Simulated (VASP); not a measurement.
## MgO (Periclase): structure and properties in VASP

How well does optB86b-vdW reproduce what experiment finds for MgO (Periclase)? The cell is relaxed first, and properties follow on it. The steps: relaxing cell and atoms (optB86b-vdW), density, ELF and potential (optB86b-vdW), bands along the symmetry lines (optB86b-vdW), total and projected DOS (optB86b-vdW), zone-centre phonons (optB86b-vdW) and response to an electric field (optB86b-vdW). The start is a cell from a database of measured crystal structures.

Program: VASP 6.6.1. Level of theory: optB86b-vdW; plane waves and PAW (Mg, O). Results are calculated unless marked as measured.

Experimental background.

For MgO, rocksalt (phase in multiphase steam-pyrolysed phosphate tailings), “Study on Pyrolysis Characteristics of Phosphate Tailings under H2O Atmosphere” (2024, pmc:11084758) gives, by powder XRD, Rietveld refinement: lattice constant a 4.21322 ± 5e-05 Å [refined as one phase in multiphase pyrolysed phosphate tailings, not a pure sample].

For MgO, rocksalt (bulk crystal), “Electronic structure of alkaline earth and post-transition metal oxides” (2009, arxiv:0908.1581) quotes earlier work: band gap (literature experimental gap) 7.83 eV [Literature value based on experiment; other listed experimental values range from 7.7 to …].

For MgO, rocksalt (wedged single crystal slab, 295 K), “Infrared Optical Properties of Ferropericlase (Mg1-xFexO): Experiment and Theory” (2007, arxiv:0704.2267) gives, by infrared reflectance, oscillator fit: infrared mode (TO phonon at Gamma (T1u)) 396.5 cm⁻¹.

This is a report of a sequence of runs, with most program output left out.

The database entry behind the starting cell differs from later determinations by our own check (about 0.1 % long), so it need not match the best structure at ambient conditions.

## Step 1: The structure

Before any relaxation, the start is as follows. It takes space group Fm-3m (No. 225, cubic). The conventional cell has a = 4.217 Å, b = 4.217 Å, c = 4.217 Å, α = 90.00°, β = 90.00°, γ = 90.00°. Nearest to Mg lie 6 O at 2.11 Å. O has 6 Mg at 2.11 Å nearest. Farther neighbours and most contacts between anions are not listed.

## Step 2: Relaxing cell and atoms (optB86b-vdW)

The start need not lie at this functional's minimum. ISIF = 3 frees volume, shape and positions, and EDIFFG sets the threshold on forces and stress at which the search stops. optB86b-vdW pairs nonlocal correlation with a less repulsive exchange of B86b form. LUSE_VDW switches on a nonlocal correlation term for dispersion.

Input file INCAR:

```
SYSTEM = MgO
PREC = Accurate
ENCUT = 520
EDIFF = 1E-06
NELM = 100
ISMEAR = 0
SIGMA = 0.05
LREAL = .FALSE.
ALGO = Normal
GGA = MK
AGGAC = 0
LUSE_VDW = .TRUE.
PARAM1 = 0.1234
PARAM2 = 1
LASPH = .TRUE.
NBANDS = 10
LORBIT = 11
LWAVE = .FALSE.
LCHARG = .FALSE.
KPAR = 2
IBRION = 2
NSW = 60
ISIF = 3
EDIFFG = -0.01
```

Input file POSCAR:

```
MgO
1.0
    0.0000000000      2.1085000000      2.1085000000
    2.1085000000      0.0000000000      2.1085000000
    2.1085000000      2.1085000000      0.0000000000
Mg O
1 1
Direct
    0.0000000000      0.0000000000      0.0000000000
    0.5000000000      0.5000000000      0.5000000000
```

Input file KPOINTS:

```
Automatic mesh
0
Gamma
9 9 9
0 0 0
```

Potentials, in the order of the species: Mg and O (PBE family, release 64).

On the command line:

```sh
mpirun -np 2 vasp_std
```

Run time: 25 s. Hardware: 2 MPI ranks of AMD EPYC 7R43, shared host; peak memory 0.45 GiB; 48 s of CPU time.

The gap is read on the k-mesh alone, so it is an upper bound where the band edges lie off the mesh. The PAW data sets were made with PBE, which is usual practice but a small mismatch for other functionals. The run keeps the 48 symmetry operations of its start, so it cannot find a distortion of lower symmetry.

Relaxation path:

```tsv
step	energy less that of the first step (eV)	largest force (eV/Å)	pressure (GPa)	volume (Å³)
1	0.0000	0.0000	0.43	18.75
2	-0.0001	0.0000	-0.11	18.82
```

```tsv
conventional cell, symmetrised	before	after	change
a (Å)	4.217	4.222	+0.1 %
b (Å)	4.217	4.222	+0.1 %
c (Å)	4.217	4.222	+0.1 %
volume (Å³/atom)	9.37	9.41	+0.4 %
```

The relaxed structure:

```cif
data_structure
_symmetry_space_group_name_H-M 'P 1'
_symmetry_Int_Tables_number 1
_cell_length_a 2.9854
_cell_length_b 2.9854
_cell_length_c 2.9854
_cell_angle_alpha 60.000
_cell_angle_beta 60.000
_cell_angle_gamma 60.000
_cell_volume 18.82
loop_
_atom_site_label
_atom_site_type_symbol
_atom_site_fract_x
_atom_site_fract_y
_atom_site_fract_z
_atom_site_occupancy
Mg1 Mg 0.00000 0.00000 0.00000 1
O2 O 0.50000 0.50000 0.50000 1
```

Numbers from this step:

| Item | Value |
| --- | --- |
| electrons | 8 |
| bands | 10 |
| irreducible k-points | 35 |
| symmetry operations | 48 |
| free energy (TOTEN) | -9.200 eV |
| Fermi energy | 3.240 eV |
| pressure | -0.1098 GPa |
| metallic | no |
| valence top at k | 0, 0, 0 |
| conduction bottom at k | 0, 0, 0 |
| least direct gap at k | 0, 0, 0 |
| SCF cycles over all ionic steps | 16 |
| gap on the k-mesh | 4.784 eV |
| least direct gap on the k-mesh | 4.784 eV |

It ends with forces that vanish by symmetry and a pressure of -0.11 GPa. The volume lies +0.4 % from that of the database's start.

## Step 3: Density, ELF and potential (optB86b-vdW)

A single point on the relaxed cell gives a clean self-consistent state, with density, ELF and potential written out.

Edit INCAR of step 2 so:

```diff
@@ -18,7 +18,5 @@
 LWAVE = .FALSE.
-LCHARG = .FALSE.
-KPAR = 2
-IBRION = 2
-NSW = 60
-ISIF = 3
-EDIFFG = -0.01
+LCHARG = .TRUE.
+ISIF = 2
+LELF = .TRUE.
+LVHAR = .TRUE.
```

Input file POSCAR:

```
MgO
1.0
    0.0000000000      2.1110313027      2.1110313027
    2.1110313027      0.0000000000      2.1110313027
    2.1110313027      2.1110313027      0.0000000000
Mg O
1 1
Direct
    0.0000000000      0.0000000000      0.0000000000
    0.5000000000      0.5000000000      0.5000000000
```

KPOINTS is that of step 2.

On the command line:

```sh
mpirun -np 2 vasp_std
```

It took 10 s on 2 MPI ranks; peak memory 0.37 GiB.

Numbers from this step:

* SCF cycles: 11
* pressure: -0.1561 GPa

Valence electrons inside each PAW sphere by angular momentum. Sphere charges, by row:

```tsv
atom	s (e)	p (e)	d (e)	tot (e)
Mg1	0.146	0.176	0.078	0.4
O2	1.536	3.556	0	5.092
```

Electrostatic potential energy in the ac plane of the conventional cell at fractional y = 0.000, with atoms of Mg and O within 0.2 Å of it. With pseudopotentials it is smooth inside the atoms' cores, unlike the true potential.

Ten even steps from '0' (-49 eV) to '9' (3 eV), each cell a mean:
```
55789500289865
66899954799876
78999999999988
99999988999999
79999876789998
14998655679972
01797654568940
02898655578950
47998766689995
99999887899999
89999999999998
67899987999987
56799721499865
45689400179765
```
Columns run along a (4.2 Å; values clipped at the 3rd and 97th percentile), rows up along c (4.2 Å), edges of the conventional cell, whose origin can differ from the input's. Atoms in or near the plane, at fractional coordinates: Mg at (0.00, 0.00), Mg at (0.50, 0.50), O at (0.50, 0.00), O at (0.00, 0.50).

Valence density in the ac plane of the conventional cell at fractional y = 0.000, with atoms of Mg and O within 0.2 Å of it. It is the smooth field of the valence electrons, not physical close to the nuclei.

Ten even steps from '_' (0.0 e/Å³) to '@' (7.5 e/Å³), each cell a mean:
```
__________::**%%==..________
__________..::--::__________
____________________________
____________________________
....______________________..
**--..__________________::==
@@**..__________________--%%
%%==..__________________::**
--::____________________..::
____________________________
____________________________
____________......__________
__________::==**--..________
__________--%%@@**..________
```
Columns run along a (4.2 Å), rows up along c (4.2 Å), edges of the conventional cell, whose origin can differ from the input's. Atoms in or near the plane, at fractional coordinates: Mg at (0.00, 0.00), Mg at (0.50, 0.50), O at (0.50, 0.00), O at (0.00, 0.50).

ELF in the ac plane of the conventional cell at fractional y = 0.000, with atoms of Mg and O within 0.2 Å of it. It is the smooth field of the valence electrons, not physical close to the nuclei.

Ten even steps from '0' (0.00) to '9' (0.81), each cell a mean:
```
00169987998400
00137999985200
43114799862124
87421366521258
99741112102689
89973000015899
58984000026997
79984000016998
99852000013799
98621244311479
65212588742136
21026899974111
00158998997300
00269975898400
```
Columns run along a (4.2 Å), rows up along c (4.2 Å), edges of the conventional cell, whose origin can differ from the input's. Atoms in or near the plane, at fractional coordinates: Mg at (0.00, 0.00), Mg at (0.50, 0.50), O at (0.50, 0.00), O at (0.00, 0.50).

In this run the pressure is -0.16 GPa, small enough to go on.

## Step 4: Bands along the symmetry lines (optB86b-vdW)

The mesh alone shows little of the dispersion and can miss band extrema, so KPOINTS_OPT adds a path through the symmetry points after the self-consistent cycle.

Edit INCAR of step 3 so:

```diff
@@ -15,8 +15,6 @@
 LASPH = .TRUE.
-NBANDS = 10
+NBANDS = 16
 LORBIT = 11
 LWAVE = .FALSE.
-LCHARG = .TRUE.
-ISIF = 2
-LELF = .TRUE.
-LVHAR = .TRUE.
+LCHARG = .FALSE.
+KPAR = 2
```

POSCAR is that of step 3.

KPOINTS is that of step 3.

Input file KPOINTS_OPT:

```
Line mode
16
Line-mode
Reciprocal
  0.00000000   0.00000000   0.00000000 GAMMA
  0.50000000   0.00000000   0.50000000 X

  0.50000000   0.00000000   0.50000000 X
  0.50000000   0.25000000   0.75000000 W

  0.50000000   0.25000000   0.75000000 W
  0.37500000   0.37500000   0.75000000 K

  0.37500000   0.37500000   0.75000000 K
  0.00000000   0.00000000   0.00000000 GAMMA

  0.00000000   0.00000000   0.00000000 GAMMA
  0.50000000   0.50000000   0.50000000 L

  0.50000000   0.50000000   0.50000000 L
  0.62500000   0.25000000   0.62500000 U

  0.62500000   0.25000000   0.62500000 U
  0.50000000   0.25000000   0.75000000 W

  0.50000000   0.25000000   0.75000000 W
  0.50000000   0.50000000   0.50000000 L

  0.50000000   0.50000000   0.50000000 L
  0.37500000   0.37500000   0.75000000 K

  0.62500000   0.25000000   0.62500000 U
  0.50000000   0.00000000   0.50000000 X
```

On the command line:

```sh
mpirun -np 2 vasp_std
```

The job ended after 26 s (2 MPI ranks; peak memory 0.46 GiB; 51 s of CPU time).

Numbers from this step:

```yaml
bands: 16
fermi_energy: 3.356 eV
pressure: -0.1704 GPa
least_gap_on_mesh_and_path: 4.784 eV
least_direct_gap_on_mesh_and_path: 4.784 eV
```

The electronic bands at the labelled points (eV, zero at the valence-band top; v1 is the highest filled band, c1 the lowest empty one):

```tsv
point	v3	v2	v1	c1	c2
Γ	0.00	0.00	0.00	4.78	15.78
0.53 of the way	-2.78	-0.80	-0.80	8.36	10.95
X	-4.04	-1.34	-1.34	9.18	9.98
0.53 of the way	-3.71	-1.95	-1.57	10.15	10.96
W	-2.93	-2.93	-1.75	11.67	11.67
0.53 of the way	-3.34	-2.67	-1.41	10.63	11.89
K	-3.46	-2.68	-1.13	10.12	11.77
0.53 of the way	-2.72	-1.02	-0.34	7.90	12.15
Γ	0.00	0.00	0.00	4.78	15.78
0.47 of the way	-2.40	-0.30	-0.30	6.95	12.72
L	-4.57	-0.65	-0.65	7.94	12.60
0.47 of the way	-4.16	-1.60	-0.82	9.16	12.33
U	-3.46	-2.68	-1.13	10.12	11.77
0.47 of the way	-3.34	-2.67	-1.41	10.63	11.89
W	-2.93	-2.93	-1.75	11.67	11.67
0.47 of the way	-3.88	-2.03	-1.03	9.88	12.15
L	-4.57	-0.65	-0.65	7.94	12.60
0.47 of the way	-4.16	-1.60	-0.82	9.16	12.33
K	-3.46	-2.68	-1.13	10.12	11.77
jump to U	-3.46	-2.68	-1.13	10.12	11.77
0.47 of the way	-3.87	-1.84	-1.28	9.59	10.57
X	-4.04	-1.34	-1.34	9.18	9.98
```

Of the projections kept (Mg, O), the largest for each band there; the rest of the weight can lie on other orbitals:

```tsv
point	v3	v2	v1	c1	c2
Γ	O 0.98	O 0.98	O 0.98	O 0.52	Mg 1.00
X	O 0.84	O 0.93	O 0.93	Mg 1.00	Mg 0.90
W	O 0.88	O 0.88	O 0.90	O 0.68	O 0.68
K	O 0.86	O 0.87	O 0.94	Mg 0.68	Mg 0.67
Γ	O 0.98	O 0.98	O 0.98	O 0.52	Mg 1.00
L	O 0.79	O 0.96	O 0.96	Mg 0.62	O 0.72
```

The path finds the gap of the mesh within 0.02 eV, so the mesh comes close to both band edges.

## Step 5: Total and projected DOS (optB86b-vdW)

Here the states are counted by energy and projected on the atoms. The mesh is finer than in the run before.

Edit INCAR of step 4 so:

```diff
@@ -5,3 +5,3 @@
 NELM = 100
-ISMEAR = 0
+ISMEAR = -5
 SIGMA = 0.05
@@ -20 +20,2 @@
 KPAR = 2
+NEDOS = 2001
```

POSCAR is that of step 4.

Input file KPOINTS:

```
Automatic mesh
0
Gamma
13 13 13
0 0 0
```

On the command line:

```sh
mpirun -np 2 vasp_std
```

Wall time 23 s (2 MPI ranks); peak memory 0.48 GiB.

This step gave:

- irreducible k-points: 84
- free energy (TOTEN): -9.201 eV
- Fermi energy: 3.036 eV
- pressure: -0.1706 GPa

The density of states has structure finer than the step of the table below, so its rows give means over 1 eV, whole bins alone (the curve runs from -12.0 to 12.7 eV). Peaks (eV: height): total -3.6: 2.70, -0.7: 3.00, 10.2: 1.00, 12.1: 1.8; O p -3.6: 1.27, -0.7: 2.08, 12.1: 0.563; Mg p -3.6: 0.0972, -1.3: 0.0766, 10.2: 0.0695, 11.9: 0.0617; Mg s -3.5: 0.127, 10.2: 0.0984, 12.4: 0.188; O s -3.5: 0.0281, 8.1: 0.0578.

States under -12.0 eV and over 12.7 eV are left out. Density of states against energy, zero at the valence-band top; means over each step; values in states/eV/cell:

```tsv
energy (eV)	total	O p	Mg p	Mg s	O s
-6	0	0	0	0	0
-5	0.00571	0.00249	1.4e-5	5.6e-4	7.8e-6
-4	1.15	0.533	0.0356	0.0641	0.00898
-3	0.844	0.419	0.0252	0.0380	0.0137
-2	1.05	0.611	0.0392	0.0146	0.00678
-1	2.51	1.68	0.0504	0.0102	0.00284
0	0.437	0.314	0.00562	1.3e-4	1.7e-4
1	0	0	0	0	0
2	0	0	0	0	0
3	0	0	0	0	0
4	0	0	0	0	0
5	0.0110	8.0e-4	1.0e-4	0.00231	0.00251
6	0.0553	0.00753	0.00131	0.0102	0.0109
7	0.125	0.0222	0.00555	0.0191	0.0208
8	0.347	0.0505	0.0338	0.0305	0.0445
9	0.519	0.0804	0.0515	0.0353	0.0490
10	0.880	0.116	0.0610	0.0664	0.0416
11	0.636	0.107	0.0222	0.0667	0.0117
12	1.37	0.384	0.0460	0.125	0.00352
```

The gap on this mesh is 4.78 eV. In the top eV of the valence band the largest shares in the PAW spheres are O p 70 %; in the lowest eV of the conduction band, O s 22 %, Mg s 21 % and O p 9 %. The rest lies in smaller channels or between the spheres.

## Step 6: Zone-centre phonons (optB86b-vdW)

Zone-centre modes test whether the atoms sit at a minimum within this cell. IBRION = 6 takes the force constants from differences of forces between displaced cells, so the forces must be tight.

Input file INCAR:

```
SYSTEM = MgO
PREC = Accurate
ENCUT = 520
EDIFF = 1E-08
NELM = 100
ISMEAR = 0
SIGMA = 0.05
LREAL = .FALSE.
ALGO = Normal
GGA = MK
AGGAC = 0
LUSE_VDW = .TRUE.
PARAM1 = 0.1234
PARAM2 = 1
LASPH = .TRUE.
NBANDS = 10
LORBIT = 11
LWAVE = .FALSE.
LCHARG = .FALSE.
KPAR = 2
IBRION = 6
NFREE = 2
POTIM = 0.015
ISIF = 2
NSW = 1
```

POSCAR is that of step 5.

Input file KPOINTS:

```
Automatic mesh
0
Gamma
9 9 9
0 0 0
```

On the command line:

```sh
mpirun -np 2 vasp_std
```

Wall time 75 s (2 MPI ranks); peak memory 0.48 GiB.

The last energy, forces, stress and levels in OUTCAR belong to the last displaced cell, not to the cell of POSCAR.

Numbers from this step:

* bands: 10
* irreducible k-points: 35
* pressure of the cell: -0.1066 GPa
* largest force of the cell: 0 eV/Å

Transverse limit, no LO-TO splitting. Modes at Γ, with each element's share of the kinetic energy:

```tsv
mode	frequency (cm⁻¹)	symmetry	Mg %	O %
1	-0.1	acoustic	60	40
2	-0.1	acoustic	60	40
3	-0.1	acoustic	60	40
4	394.0	T1u	40	60
5	394.0	T1u	40	60
6	394.0	T1u	40	60
```

Displacements in mode 4 (394.0 cm⁻¹), the largest set to 1:
```
Mg1  0.00  0.00 -0.66
O2   0.00  0.00  1.00
```

The three acoustic modes lie within 0.1 cm⁻¹ of zero, and all others are real. By the characters of their eigenvectors the optical modes sort into (cm⁻¹) infrared active: T1u 394.

## Step 7: Response to an electric field (optB86b-vdW)

The response to a static field gives the electronic dielectric tensor and the Born charges. It needs tightly converged orbitals, hence the small EDIFF.

Input file INCAR:

```
SYSTEM = MgO
PREC = Accurate
ENCUT = 520
EDIFF = 1E-07
NELM = 100
ISMEAR = 0
SIGMA = 0.01
LREAL = .FALSE.
ALGO = Normal
GGA = MK
AGGAC = 0
LUSE_VDW = .TRUE.
PARAM1 = 0.1234
PARAM2 = 1
LASPH = .TRUE.
NBANDS = 10
LORBIT = 11
LWAVE = .FALSE.
LCHARG = .FALSE.
LCALCEPS = .TRUE.
LPEAD = .TRUE.
```

POSCAR is that of step 6.

Input file KPOINTS:

```
Automatic mesh
0
Gamma
7 7 7
0 0 0
```

On the command line:

```sh
mpirun -np 2 vasp_std
```

Run time: 6 min. Hardware: 2 MPI ranks; peak memory 0.49 GiB.

Energies printed during the response cycles are not total energies of the cell.

This step gave:

| Property | Result |
| --- | --- |
| irreducible k-points | 20 |

Electronic dielectric tensor with local fields:

```
3.07 0.00 0.00
0.00 3.07 0.00
0.00 0.00 3.07
```

Born effective charge (e), principal values of the symmetric part by kind of site:

```tsv
atom	atoms with these values	low	middle	high	mean
Mg1	1	1.92	1.92	1.92	1.92
O2	1	-1.92	-1.92	-1.92	-1.92
```

In full for Mg1:

```
1.92 0.00 0.00
0.00 1.92 0.00
0.00 0.00 1.92
```

The Born charges sum to zero; the printed set may have that rule imposed, so this is no test. Born charges and mode vectors give each infrared mode its dipole; summed over the modes, dipole squared over frequency squared adds 6.42 to the electronic 3.07, for a mean static constant of 9.49. With one infrared mode the Lyddane-Sachs-Teller relation, LO/TO = (ε0/ε∞)^½, puts the longitudinal line at 693 cm⁻¹. The mean Born charge of O, -1.92 e, lies near its nominal -2, though a dynamic charge doesn't by itself measure how ionic a bond is.

## Step 8: Outcome

- relaxed volume: 9.408 Å³/atom
- relaxed conventional cell a, b, c: 4.222, 4.222, 4.222 Å
- space group after relaxing, within 0.02 Å: Fm-3m (No. 225)
- band gap: 4.78 eV, direct
- gap among the points of the DOS mesh alone, an upper bound: 4.78 eV
- highest zone-centre mode: 394 cm⁻¹
- static dielectric constant from modes and Born charges, mean: 9.49
- LO mode by the Lyddane-Sachs-Teller relation: 693 cm⁻¹
- electronic dielectric constant, mean: 3.07

What this shows: With optB86b-vdW, MgO (Periclase) relaxes to 9.408 Å³/atom in space group Fm-3m (held by the symmetry of the run) and has a direct gap of 4.78 eV. Against the listed cell the volume lies +0.4 %. Bands along the symmetry lines (optB86b-vdW): The path shows a direct gap of 4.78 eV (valence top at Γ, conduction bottom at Γ). Zone-centre phonons (optB86b-vdW): The highest mode in this list at Γ, 394.0 cm⁻¹, has its largest share on O (60 % of the kinetic energy). Response to an electric field (optB86b-vdW): The electronic dielectric tensor with local fields is isotropic, 3.07. Response to an electric field (optB86b-vdW): Mean Born effective charge: Mg1 1.92, O2 -1.92 e. Semilocal functionals usually underestimate gaps. Modes at Γ alone can't show that the crystal is stable at other wave vectors, and the LO-TO splitting is not included. No search among competing phases was made, and a listed structure need not be the one stable at ambient conditions. All values are for a static lattice at zero temperature.

Computed beside measured:

| quantity | measured | optB86b-vdW |
| --- | --- | --- |
| lattice constant a (Å) | 4.21322 | 4.222 (+0.2 %) |
| band gap (least gap) (eV) | 7.83 | 4.78 (-3.05 eV) |
| infrared mode, TO phonon at Gamma (T1u) (cm⁻¹) | 396.5 | 394 (-0.6 %) |

Measured values from pmc:11084758 (2024), arxiv:0908.1581 (2009) and arxiv:0704.2267 (2007).

How well it matches: The lattice constant a is off by +0.2 %: good agreement. The band gap is off by -3.05 eV: a clear miss. Local and semilocal functionals usually give gaps below the measured ones. Zero-point and thermal motion shift the measured gap. The infrared mode is off by -0.6 %: good agreement. The grades are ours: good and fair within 0.7 and 1.5 % for the lattice constant a and 3 and 7 % for the infrared mode. Zero-point motion and thermal expansion (measured at up to 295 K) are not in the computed lattice constants and infrared mode.

[Lines on the potential files, build, host, timing and source positions are cut from VASP's logs without a mark.]

[Logs are printed without paths, hosts, clocks, repeated set-up lines and the standing remarks that a program may print on its own settings, such as how far it seeks lower states.]

[Hosts, paths, dates, database ids (printed as entryN), source tags and the programs' standing remarks are cut or masked in the printed files.]

[A measured line is paired with the nearest computed mode of its activity, which favours agreement.]

[In band tables of VASP the shares of atoms and orbitals are scaled to a sum of 1 inside the atoms' spheres.]
